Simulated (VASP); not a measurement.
Write the native input for VASP 6.6.1 that does the following.

```yaml
Task: single point
Functional: r2SCAN
Potentials_or_basis: VASP PAW PBE potentials, release 64 (Lu, Tl_d)
Cutoff: 520 eV
k_mesh: 4 × 4 × 4
Occupations: fermi-dirac, width 0.15 eV
Spin: no spin polarisation
Dipole_correction: no
Further_INCAR_settings: ALGO = Normal; EDIFF = 1e-07; NBANDS = 40
```

Crystal: LuTl3.

```
Lu Tl
1.0
     4.64325    0.00552    0.04836
     0.00552    4.47381    0.01883
     0.04836    0.01883    4.65123
Lu Tl
1 3
Direct
  0.00782 0.99579 0.98978
  0.00818 0.50966 0.51172
  0.49898 0.99684 0.51324
  0.49851 0.48422 0.98453
```

One way to write it, as run:

POSCAR

```
LuTl3
1.0
    4.6432500000      0.0055200000      0.0483600000
    0.0055200000      4.4738100000      0.0188300000
    0.0483600000      0.0188300000      4.6512300000
Lu Tl
1 3
Direct
    0.0078200000      0.9957900000      0.9897800000
    0.0081800000      0.5096600000      0.5117200000
    0.4989800000      0.9968400000      0.5132400000
    0.4985100000      0.4842200000      0.9845300000
```

INCAR.step1

```
SYSTEM = LuTl3
PREC     = Accurate       ! precision mode
ENCUT    = 520            ! plane-wave cutoff, eV
ISMEAR   = -1             ! smearing method
SIGMA    = 0.15           ! smearing width, eV
LREAL    = .False.        ! projectors in reciprocal space
LASPH    = .True.         ! aspherical terms in the spheres
NELM     = 80             ! most SCF steps
NBANDS   = 40             ! bands
GGA      = PE             ! functional
ALGO     = Normal         ! electronic algorithm
EDIFF    = 1E-4           ! SCF threshold, eV
LWAVE    = .True.         ! write WAVECAR
LCHARG   = .False.        ! write CHGCAR
```

INCAR.step2

```
SYSTEM = LuTl3
PREC     = Accurate       ! precision mode
ENCUT    = 520            ! plane-wave cutoff, eV
EDIFF    = 1E-7           ! SCF threshold, eV
ISMEAR   = -1             ! smearing method
SIGMA    = 0.15           ! smearing width, eV
LREAL    = .False.        ! projectors in reciprocal space
LASPH    = .True.         ! aspherical terms in the spheres
NELM     = 80             ! most SCF steps
ALGO     = Normal         ! electronic algorithm
ISIF     = 2              ! what is computed and relaxed
LWAVE    = .False.        ! write WAVECAR
LCHARG   = .False.        ! write CHGCAR
METAGGA  = R2SCAN         ! meta-GGA
LMIXTAU  = .True.       
NBANDS   = 40             ! bands
ISTART   = 1
```

KPOINTS

```
regular mesh
0
Gamma
  4 4 4
  0 0 0
```

Potentials or basis: VASP PAW PBE potentials, release 64 (Lu, Tl_d).

Launch:

```console
$ cat potpaw_PBE.64/Lu/POTCAR potpaw_PBE.64/Tl_d/POTCAR > POTCAR
$ cp INCAR.step1 INCAR
$ mpirun -np 1 vasp_std > vasp.out
$ cp INCAR.step2 INCAR
$ mpirun -np 1 vasp_std > vasp.out
```

It gave:

```yaml
Pressure: 5.0 GPa
Largest_force: 0.660 eV/Å
Band_gap_on_the_k_mesh: zero (bands 32 and 33 overlap by 3.33 eV)
```

Caveat: the cell stands under pressure; the PAW data sets were made with another functional, which shifts forces and pressure a little; spin-orbit coupling is left out, which moves the levels of the heavy elements.

It took 3.4 min on 1 thread of Intel(R) Xeon(R) 6975P-C (Granite Rapids), on a shared host, peak memory 0.3 GiB.
